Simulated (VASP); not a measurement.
# BiP with RPBE: from relaxation to properties, part 4 of 5

What structure does BiP take at this level, and what are its properties? The cell is invented: it takes the structure of a Materials Project entry for Bi (space group 229 there), with some of its atoms replaced by other elements, volume scaled by an estimate. It may not be a known or stable phase. Left out of this account: 1 further run (bands with RPBE: it shows nothing beyond the runs told).

VASP 6.6.1; RPBE; plane waves and PAW (Bi_d, P); invented cell.

So far. Step 6 (Bands along the symmetry lines (RPBE)): There is no gap at this level. Step 7 (Total and projected DOS (RPBE)): The finer mesh and the other smearing move the Fermi level by -0.08 eV from the 7×7×7 run, one measure of the sampling error in the zero of the bands above. Of the states within 0.3 eV of the Fermi level, the largest shares in the PAW spheres are P p 30 % and Bi p 12 %. The rest lies in smaller channels or between the spheres.

### Step 8. Zone-centre phonons (RPBE)

Zone-centre modes test whether the atoms sit at a minimum within this cell. IBRION = 8 takes the force constants from linear response, which needs tightly converged orbitals.

Contents of INCAR:

```
SYSTEM = BiP
PREC = Accurate
ENCUT = 400
EDIFF = 1E-08
NELM = 100
ISMEAR = 1
SIGMA = 0.2
LREAL = .FALSE.
ALGO = Normal
GGA = RP
NBANDS = 16
LORBIT = 11
LWAVE = .FALSE.
LCHARG = .FALSE.
IBRION = 8
ISIF = 2
```

Contents of POSCAR:

```
BiP
1.0
    3.6072343946      0.0000000000      0.0000000000
    0.0000000000      3.6072343946      0.0000000000
    0.0000000000      0.0000000000      3.6072318483
Bi P
1 1
Direct
    0.5000000000      0.5000000000      0.9969850481
    0.0000000000      0.0000000000      0.4986619519
```

Contents of KPOINTS:

```
Automatic mesh
0
Gamma
11 11 11
0 0 0
```

The projector-augmented-wave data sets are Bi_d and P (PBE family, release 64).

Started as:

```bash
$ mpirun -np 1 vasp_std
```

Output:

```text
[... set-up lines as in an earlier step ...]
 entering main loop
       N       E                     dE             d eps       ncg     rms          rms(c)
DAV:   1     0.134749917834E+03    0.13475E+03   -0.92751E+03  4040   0.118E+03
DAV:   2     0.543780650601E+00   -0.13421E+03   -0.13149E+03  4432   0.310E+02
DAV:   3    -0.775799073625E+01   -0.83018E+01   -0.82448E+01  5360   0.813E+01
DAV:   4    -0.792612449740E+01   -0.16813E+00   -0.16810E+00  5080   0.128E+01
DAV:   5    -0.793233927341E+01   -0.62148E-02   -0.62147E-02  5728   0.215E+00    0.345E+00
DAV:   6    -0.763415366903E+01    0.29819E+00   -0.11241E+00  6120   0.613E+00    0.199E+00
DAV:   7    -0.763801024428E+01   -0.38566E-02   -0.74099E-02  4720   0.156E+00    0.115E+00
DAV:   8    -0.763690028634E+01    0.11100E-02   -0.95977E-03  5200   0.887E-01    0.192E-01
DAV:   9    -0.763649233025E+01    0.40796E-03   -0.24811E-03  5696   0.319E-01    0.828E-02
DAV:  10    -0.763653595885E+01   -0.43629E-04   -0.19775E-04  4856   0.879E-02    0.786E-02
DAV:  11    -0.763653170611E+01    0.42527E-05   -0.12566E-05  5760   0.343E-02    0.519E-03
DAV:  12    -0.763653139294E+01    0.31317E-06   -0.67592E-07  5744   0.102E-02    0.155E-03
DAV:  13    -0.763653131335E+01    0.79590E-07   -0.37021E-08  5144   0.121E-03    0.112E-03
DAV:  14    -0.763653116079E+01    0.15257E-06   -0.75001E-09  3560   0.829E-04    0.324E-04
DAV:  15    -0.763653115986E+01    0.92314E-09   -0.14632E-09  3056   0.279E-04
   1 F= -.76365312E+01 E0= -.76354670E+01  d E =-.319262E-02
 Linear response reoptimize wavefunctions to high precision
DAV:   1    -0.763653116657E+01   -0.67103E-08   -0.20726E-10  3320   0.141E-04
DAV:   2    -0.763653116656E+01    0.12733E-10   -0.33121E-11  2872   0.597E-05
 Linear response DOF=           4
 Linear response progress:
  Degree of freedom:   1/  4
       N       E                     dE             d eps       ncg     rms          rms(c)
RMM:   1    -0.323186718965E+00   -0.32319E+00    0.18264E-01 14643   0.944E+00
RMM:   2    -0.330205654553E+00   -0.70189E-02   -0.14857E-02 20148   0.104E+00    0.494E-02
RMM:   3    -0.329951044126E+00    0.25461E-03   -0.11659E-03 22590   0.286E-01    0.292E-02
RMM:   4    -0.329367178287E+00    0.58387E-03   -0.77395E-05 22502   0.799E-02    0.425E-03
RMM:   5    -0.329330692723E+00    0.36486E-04   -0.11306E-05 23564   0.270E-02    0.232E-03
RMM:   6    -0.329340489950E+00   -0.97972E-05   -0.18399E-06 22675   0.999E-03    0.685E-04
RMM:   7    -0.329341878026E+00   -0.13881E-05   -0.39877E-07 23507   0.392E-03    0.371E-04
RMM:   8    -0.329343357365E+00   -0.14793E-05   -0.13249E-07 23132   0.157E-03    0.761E-05
RMM:   9    -0.329343323139E+00    0.34226E-07    0.10983E-08 23525   0.732E-04    0.183E-05
RMM:  10    -0.329342817656E+00    0.50548E-06    0.18707E-08 23996   0.376E-04    0.858E-06
RMM:  11    -0.329342947466E+00   -0.12981E-06   -0.27754E-08 24933   0.223E-04    0.291E-06
RMM:  12    -0.329342913545E+00    0.33921E-07   -0.37817E-08 25123   0.156E-04    0.134E-06
RMM:  13    -0.329342913800E+00   -0.25508E-09   -0.20715E-08 22941   0.122E-04    0.683E-07
 first order change of Fermi-energy   0.39266E-04
 force on displaced ion       1 direction 1 :   0.712   0.000   0.000
 Linear response progress:
  Degree of freedom:   2/  4
       N       E                     dE             d eps       ncg     rms          rms(c)
RMM:   1    -0.323212809954E+00   -0.32321E+00    0.18237E-01  5044   0.943E+00
RMM:   2    -0.330204637786E+00   -0.69918E-02   -0.14833E-02  6862   0.103E+00    0.494E-02
RMM:   3    -0.329949602047E+00    0.25504E-03   -0.11626E-03  7672   0.286E-01    0.292E-02
RMM:   4    -0.329365807667E+00    0.58379E-03   -0.77314E-05  7691   0.798E-02    0.424E-03
RMM:   5    -0.329329392990E+00    0.36415E-04   -0.11300E-05  7982   0.270E-02    0.232E-03
RMM:   6    -0.329339015530E+00   -0.96225E-05   -0.18458E-06  7714   0.999E-03    0.687E-04
RMM:   7    -0.329340357422E+00   -0.13419E-05   -0.37713E-07  7993   0.391E-03    0.381E-04
RMM:   8    -0.329341873275E+00   -0.15159E-05   -0.86758E-08  7839   0.156E-03    0.777E-05
RMM:   9    -0.329341862633E+00    0.10643E-07    0.44599E-08  7987   0.729E-04    0.178E-05
RMM:  10    -0.329341415863E+00    0.44677E-06   -0.31379E-08  8217   0.375E-04    0.763E-06
RMM:  11    -0.329341482601E+00   -0.66738E-07   -0.17245E-08  8495   0.222E-04    0.292E-06
RMM:  12    -0.329341474039E+00    0.85613E-08   -0.15376E-08  8532   0.157E-04    0.908E-07
 first order change of Fermi-energy   0.53938E-02
 force on displaced ion       1 direction 3 :  -0.000  -0.000   0.731
 Linear response progress:
  Degree of freedom:   3/  4
       N       E                     dE             d eps       ncg     rms          rms(c)
RMM:   1    -0.470720585494E-01   -0.47072E-01    0.17422E-02 24951   0.103E+00
RMM:   2    -0.456069585564E-01    0.14651E-02   -0.17234E-03 21507   0.239E-01    0.688E-02
RMM:   3    -0.458110939969E-01   -0.20414E-03   -0.23392E-04 22192   0.897E-02    0.316E-02
RMM:   4    -0.460430910084E-01   -0.23200E-03   -0.45037E-05 21983   0.471E-02    0.900E-03
RMM:   5    -0.460846371548E-01   -0.41546E-04   -0.95287E-06 22935   0.209E-02    0.612E-03
RMM:   6    -0.460797758701E-01    0.48613E-05   -0.10174E-06 23301   0.591E-03    0.363E-03
RMM:   7    -0.460775378978E-01    0.22380E-05   -0.44659E-08 22596   0.157E-03    0.344E-04
RMM:   8    -0.460774751009E-01    0.62797E-07    0.16885E-07 24210   0.498E-04    0.664E-05
RMM:   9    -0.460771763073E-01    0.29879E-06    0.51127E-07 24167   0.170E-04    0.921E-06
RMM:  10    -0.460771847508E-01   -0.84435E-08    0.12361E-07 24115   0.749E-05    0.601E-06
RMM:  11    -0.460771836821E-01    0.10687E-08    0.71210E-08 23311   0.416E-05    0.134E-06
 first order change of Fermi-energy  -0.77662E-04
 force on displaced ion       2 direction 1 :   0.759   0.000  -0.000
 Linear response progress:
  Degree of freedom:   4/  4
       N       E                     dE             d eps       ncg     rms          rms(c)
RMM:   1    -0.470168102735E-01   -0.47017E-01    0.17969E-02  8487   0.103E+00
RMM:   2    -0.456067105836E-01    0.14101E-02   -0.17078E-03  7395   0.238E-01    0.688E-02
RMM:   3    -0.458110629622E-01   -0.20435E-03   -0.23254E-04  7609   0.893E-02    0.316E-02
RMM:   4    -0.460427076558E-01   -0.23164E-03   -0.45007E-05  7554   0.471E-02    0.902E-03
RMM:   5    -0.460846973475E-01   -0.41990E-04   -0.91368E-06  7864   0.207E-02    0.610E-03
RMM:   6    -0.460796077310E-01    0.50896E-05   -0.90397E-07  7948   0.557E-03    0.359E-03
RMM:   7    -0.460773414809E-01    0.22663E-05   -0.83666E-08  7733   0.153E-03    0.299E-04
RMM:   8    -0.460772583389E-01    0.83142E-07    0.10131E-07  8274   0.489E-04    0.716E-05
RMM:   9    -0.460769797491E-01    0.27859E-06    0.40521E-07  8088   0.174E-04    0.757E-06
RMM:  10    -0.460769700796E-01    0.96694E-08    0.14304E-07  8366   0.775E-05    0.686E-06
RMM:  11    -0.460769714971E-01   -0.14174E-08    0.12322E-07  8142   0.422E-05    0.121E-06
RMM:  12    -0.460769671874E-01    0.43096E-08    0.64513E-08  6656   0.301E-05    0.274E-07
 first order change of Fermi-energy  -0.50773E-02
 force on displaced ion       2 direction 3 :   0.000   0.000   0.760
 Linear response finished
```

The job ended after 5.1 min (1 MPI rank of Intel Xeon Platinum 8259CL at 2.50GHz (Skylake/Cascade Lake), shared host; peak memory 0.56 GiB).

Parts of OUTCAR (step 8):

```text
   k-points           NKPTS =    126   k-points in BZ     NKDIM =    126   number of bands    NBANDS=     16

   NELECT =      20.0000    total number of electrons

  Total       -0.0252841     -0.0252841     -0.0256076      0.0000000      0.0000000      0.0000000
  in kB       -0.8630493     -0.8630493     -0.8740907      0.0000000      0.0000000      0.0000000
  external PRESSURE =      -0.8667298 kB  Pullay stress =       0.0000000 kB

 POSITION                                       TOTAL-FORCE (eV/Angst)
 -----------------------------------------------------------------------------------
      1.80362      1.80362      3.59636         0.000000     -0.000000     -0.004086
      0.00000      0.00000      1.79879        -0.000000      0.000000      0.004086
 -----------------------------------------------------------------------------------
    total drift:                                0.000000     -0.000000      0.001084

 Eigenvectors and eigenvalues of the dynamical matrix
 ----------------------------------------------------

   1 f  =    0.027264 THz     0.171307 2PiTHz    0.909441 cm-1     0.112756 meV
             X         Y         Z           dx          dy          dz
      1.803617  1.803617  3.596356     0.000000   -0.936930   -0.000000
      0.000000  0.000000  1.798789     0.000000   -0.349518    0.000000

   2 f  =    0.027264 THz     0.171307 2PiTHz    0.909441 cm-1     0.112756 meV
             X         Y         Z           dx          dy          dz
      1.803617  1.803617  3.596356    -0.936930    0.000000    0.000000
      0.000000  0.000000  1.798789    -0.349518    0.000000    0.000000

   3 f  =    0.016680 THz     0.104802 2PiTHz    0.556377 cm-1     0.068982 meV
             X         Y         Z           dx          dy          dz
      1.803617  1.803617  3.596356     0.000000   -0.000000    0.935500
      0.000000  0.000000  1.798789     0.000000    0.000000    0.353328

   4 f/i=    2.611220 THz    16.406781 2PiTHz   87.100932 cm-1    10.799134 meV
             X         Y         Z           dx          dy          dz
      1.803617  1.803617  3.596356     0.000000   -0.349518   -0.000000
      0.000000  0.000000  1.798789     0.000000    0.936930    0.000000

   5 f/i=    2.611220 THz    16.406781 2PiTHz   87.100932 cm-1    10.799134 meV
             X         Y         Z           dx          dy          dz
      1.803617  1.803617  3.596356    -0.349518    0.000000    0.000000
      0.000000  0.000000  1.798789     0.936930    0.000000    0.000000

   6 f/i=    2.617670 THz    16.447306 2PiTHz   87.316074 cm-1    10.825809 meV
             X         Y         Z           dx          dy          dz
      1.803617  1.803617  3.596356     0.000000    0.000000   -0.353328
      0.000000  0.000000  1.798789     0.000000    0.000000    0.935500

 ELASTIC MODULI CONTR FROM IONIC RELAXATION (kBar)
 Direction    XX          YY          ZZ          XY          YZ          ZX
 --------------------------------------------------------------------------------
 XX           0.0000      0.0000      0.0000      0.0000      0.0000      0.0000
 YY           0.0000      0.0000      0.0000      0.0000      0.0000      0.0000
 ZZ           0.0000      0.0000      0.0000      0.0000      0.0000      0.0000
 XY           0.0000      0.0000      0.0000      0.0000      0.0000      0.0000
 YZ           0.0000      0.0000      0.0000      0.0000      0.0000      0.0000
 ZX           0.0000      0.0000      0.0000      0.0000      0.0000      0.0000
 --------------------------------------------------------------------------------

[... 7 parts as in an earlier step ...]

[... 3 further parts left out ...]
```

Energies printed during the response cycles are not total energies of the cell.

Numbers from this step:

```
bands                     : 16
pressure of the cell      : -0.08667 GPa
largest force of the cell : 0.004086 eV/Å
Fermi energy              : 7.991 eV
```

Modes at Γ, with each element's share of the kinetic energy (negative means imaginary):

```
mode  frequency (cm⁻¹)  symmetry  Bi %  P %
   1             -87.3        A1    12   88
   2             -87.1         E    12   88
   3             -87.1         E    12   88
   4               0.6  acoustic    88   12
   5               0.9  acoustic    88   12
   6               0.9  acoustic    88   12
```

Displacements in mode 1 (-87.3 cm⁻¹), the largest set to 1:
```
Bi1  0.00  0.00 -0.15
P2   0.00  0.00  1.00
```

Displacements in mode 3 (-87.1 cm⁻¹), the largest set to 1:
```
Bi1  0.00 -0.14  0.00
P2   0.00  1.00  0.00
```

The three acoustic modes lie within 0.9 cm⁻¹ of zero, but 3 optical modes are imaginary, so the cell is a saddle point and not a minimum. By the characters of their eigenvectors the optical modes sort into (cm⁻¹) Raman active: A1 87i, E 87i; infrared active: A1 87i, E 87i.

### Step 9. Volume scan with RPBE, volume scale 0.94

An equation of state needs energies on both sides of the minimum, all on one mesh and cutoff.

Contents of INCAR:

```
SYSTEM = BiP
PREC = Accurate
ENCUT = 400
EDIFF = 1E-06
NELM = 100
ISMEAR = 0
SIGMA = 0.05
LREAL = .FALSE.
ALGO = Normal
GGA = RP
NBANDS = 16
LORBIT = 11
LWAVE = .FALSE.
LCHARG = .FALSE.
ISIF = 2
```

Contents of POSCAR:

```
BiP
1.0
    3.5335967038      0.0000000000      0.0000000000
    0.0000000000      3.5335967038      0.0000000000
    0.0000000000      0.0000000000      3.5335942095
Bi P
1 1
Direct
    0.5000000000      0.5000000000      0.9969850481
    0.0000000000      0.0000000000      0.4986619519
```

Contents of KPOINTS:

```
Automatic mesh
0
Gamma
7 7 7
0 0 0
```

Started as:

```bash
$ mpirun -np 1 vasp_std
```

Output:

```text
[... set-up lines as in an earlier step ...]
 entering main loop
       N       E                     dE             d eps       ncg     rms          rms(c)
DAV:   1     0.137209800587E+03    0.13721E+03   -0.93994E+03  1280   0.120E+03
DAV:   2     0.500040260691E+00   -0.13671E+03   -0.13382E+03  1432   0.321E+02
DAV:   3    -0.773600094611E+01   -0.82360E+01   -0.81573E+01  1696   0.808E+01
DAV:   4    -0.790105576052E+01   -0.16505E+00   -0.16499E+00  1568   0.128E+01
DAV:   5    -0.790726522993E+01   -0.62095E-02   -0.62093E-02  1816   0.216E+00    0.353E+00
DAV:   6    -0.763803949671E+01    0.26923E+00   -0.80613E-01  1880   0.579E+00    0.212E+00
DAV:   7    -0.763669548416E+01    0.13440E-02   -0.10388E-01  1624   0.163E+00    0.103E+00
DAV:   8    -0.763576591347E+01    0.92957E-03   -0.11001E-02  1664   0.937E-01    0.132E-01
DAV:   9    -0.763540146789E+01    0.36445E-03   -0.22534E-03  1888   0.317E-01    0.942E-02
DAV:  10    -0.763543136891E+01   -0.29901E-04   -0.20096E-04  1648   0.969E-02    0.277E-02
DAV:  11    -0.763542617851E+01    0.51904E-05   -0.55144E-05  1752   0.624E-02    0.377E-03
DAV:  12    -0.763542637999E+01   -0.20148E-06   -0.39926E-06  1536   0.141E-02
   1 F= -.76354264E+01 E0= -.76340159E+01  d E =-.282103E-02
```

Elapsed: 8.2 s, on 1 MPI rank; peak memory 0.14 GiB.

OUTCAR, selected parts (step 9):

```text
   ENCUT  =  400.0 eV  29.40 Ry    5.42 a.u.   5.76  5.76  5.76*2*pi/ulx,y,z

   NELECT =      20.0000    total number of electrons

 E-fermi :   8.8820

 k-point     1 :       0.0000    0.0000    0.0000
  band No.  band energies     occupation
    ...
      6      -5.5998      2.00000
      7       2.3133      2.00000
      8       6.7904      2.00000
      9       6.7904      2.00000
     10       6.7905      2.00000
     11      12.4895      0.00000
     12      12.4899      0.00000
     13      15.0899      0.00000
     14      15.0899      0.00000
     15      15.0903      0.00000
    ...

  Total        1.2208331      1.2208331      1.2206816      0.0000000     -0.0000000      0.0000000
  in kB       44.3318888     44.3318888     44.3263887      0.0000000     -0.0000000      0.0000000
  external PRESSURE =      44.3300554 kB  Pullay stress =       0.0000000 kB

 POSITION                                       TOTAL-FORCE (eV/Angst)
 -----------------------------------------------------------------------------------
      1.76680      1.76680      3.52294        -0.000000     -0.000000     -0.003531
      0.00000      0.00000      1.76207         0.000000      0.000000      0.003531
 -----------------------------------------------------------------------------------
    total drift:                                0.000000     -0.000000     -0.001089

  FREE ENERGIE OF THE ION-ELECTRON SYSTEM (eV)
  ---------------------------------------------------
  free  energy   TOTEN  =        -7.6354263800 eV

  energy  without entropy=       -7.6326053533  energy(sigma->0) =       -7.63401587

[... 4 parts as in an earlier step ...]

[... 12 further parts left out ...]
```

The scan keeps the cell's shape and the fractional positions fixed.

Numbers from this step:

| Item | Value |
| --- | --- |
| SCF cycles | 12 |
| irreducible k-points | 40 |
| free energy (TOTEN) | -7.635 eV |
| energy at zero smearing | -7.634 eV |
| Fermi energy | 8.882 eV |
| pressure | 4.433 GPa |

The pressure here is 4.43 GPa.

### Step 10. Volume scan with RPBE, volume scale 0.96

INCAR is that of step 9.

Contents of POSCAR:

```
BiP
1.0
    3.5584820076      0.0000000000      0.0000000000
    0.0000000000      3.5584820076      0.0000000000
    0.0000000000      0.0000000000      3.5584794957
Bi P
1 1
Direct
    0.5000000000      0.5000000000      0.9969850481
    0.0000000000      0.0000000000      0.4986619519
```

KPOINTS is that of step 9.

Started as:

```bash
$ mpirun -np 1 vasp_std
```

Output:

```text
[... set-up lines as in an earlier step ...]
 entering main loop
       N       E                     dE             d eps       ncg     rms          rms(c)
DAV:   1     0.137218883671E+03    0.13722E+03   -0.94050E+03  1288   0.119E+03
DAV:   2     0.636008179545E+00   -0.13658E+03   -0.13345E+03  1384   0.315E+02
DAV:   3    -0.775767164941E+01   -0.83937E+01   -0.83372E+01  1656   0.818E+01
DAV:   4    -0.792387765202E+01   -0.16621E+00   -0.16617E+00  1568   0.127E+01
DAV:   5    -0.793045322571E+01   -0.65756E-02   -0.65754E-02  1808   0.225E+00    0.346E+00
DAV:   6    -0.765863028776E+01    0.27182E+00   -0.83928E-01  1888   0.579E+00    0.206E+00
DAV:   7    -0.765834346251E+01    0.28683E-03   -0.97948E-02  1568   0.159E+00    0.102E+00
DAV:   8    -0.765743770289E+01    0.90576E-03   -0.10512E-02  1624   0.915E-01    0.120E-01
DAV:   9    -0.765707520306E+01    0.36250E-03   -0.23314E-03  1896   0.314E-01    0.942E-02
DAV:  10    -0.765710733818E+01   -0.32135E-04   -0.19324E-04  1592   0.945E-02    0.299E-02
DAV:  11    -0.765710146489E+01    0.58733E-05   -0.57270E-05  1720   0.639E-02    0.426E-03
DAV:  12    -0.765710167614E+01   -0.21125E-06   -0.40533E-06  1512   0.142E-02
   1 F= -.76571017E+01 E0= -.76551885E+01  d E =-.382636E-02
```

Elapsed: 8.2 s, on 1 MPI rank; peak memory 0.14 GiB.

OUTCAR, selected parts (step 10):

```text
   ENCUT  =  400.0 eV  29.40 Ry    5.42 a.u.   5.80  5.80  5.80*2*pi/ulx,y,z

   NELECT =      20.0000    total number of electrons

 E-fermi :   8.5851

 k-point     1 :       0.0000    0.0000    0.0000
  band No.  band energies     occupation
    ...
      6      -5.7053      2.00000
      7       1.9379      2.00000
      8       6.5617      2.00000
      9       6.5617      2.00000
     10       6.5619      2.00000
     11      12.2547      0.00000
     12      12.2551      0.00000
     13      14.6316      0.00000
     14      14.6316      0.00000
     15      14.6320      0.00000
    ...

  Total        0.7838244      0.7838244      0.7832839      0.0000000     -0.0000000      0.0000000
  in kB       27.8698972     27.8698972     27.8506792      0.0000000     -0.0000000      0.0000000
  external PRESSURE =      27.8634912 kB  Pullay stress =       0.0000000 kB

 POSITION                                       TOTAL-FORCE (eV/Angst)
 -----------------------------------------------------------------------------------
      1.77924      1.77924      3.54775        -0.000000     -0.000000     -0.004431
      0.00000      0.00000      1.77448         0.000000      0.000000      0.004431
 -----------------------------------------------------------------------------------
    total drift:                                0.000000     -0.000000     -0.001043

  FREE ENERGIE OF THE ION-ELECTRON SYSTEM (eV)
  ---------------------------------------------------
  free  energy   TOTEN  =        -7.6571016761 eV

  energy  without entropy=       -7.6532753169  energy(sigma->0) =       -7.65518850

[... 4 parts as in an earlier step ...]

[... 12 further parts left out ...]
```

This step gave:

```yaml
free_energy_toten: -7.657 eV
energy_at_zero_smearing: -7.655 eV
fermi_energy: 8.585 eV
pressure: 2.786 GPa
```

The pressure falls from 4.43 to 2.79 GPa.

The run ends at a pressure of 2.79 GPa, with forces up to 0.0044 eV/Å.

(Continued in part 5 of 5.)

[Lines on the potential files, build, host, timing and source positions are cut from VASP's logs without a mark.]

[Logs are printed without paths, hosts, clocks, repeated set-up lines and the standing remarks that a program may print on its own settings, such as how far it seeks lower states.]

[Hosts, paths, dates, database ids (printed as entryN), source tags and the programs' standing remarks are cut or masked in the printed files.]

[A measured line is paired with the nearest computed mode of its activity, which favours agreement.]

[In band tables of VASP the shares of atoms and orbitals are scaled to a sum of 1 inside the atoms' spheres.]
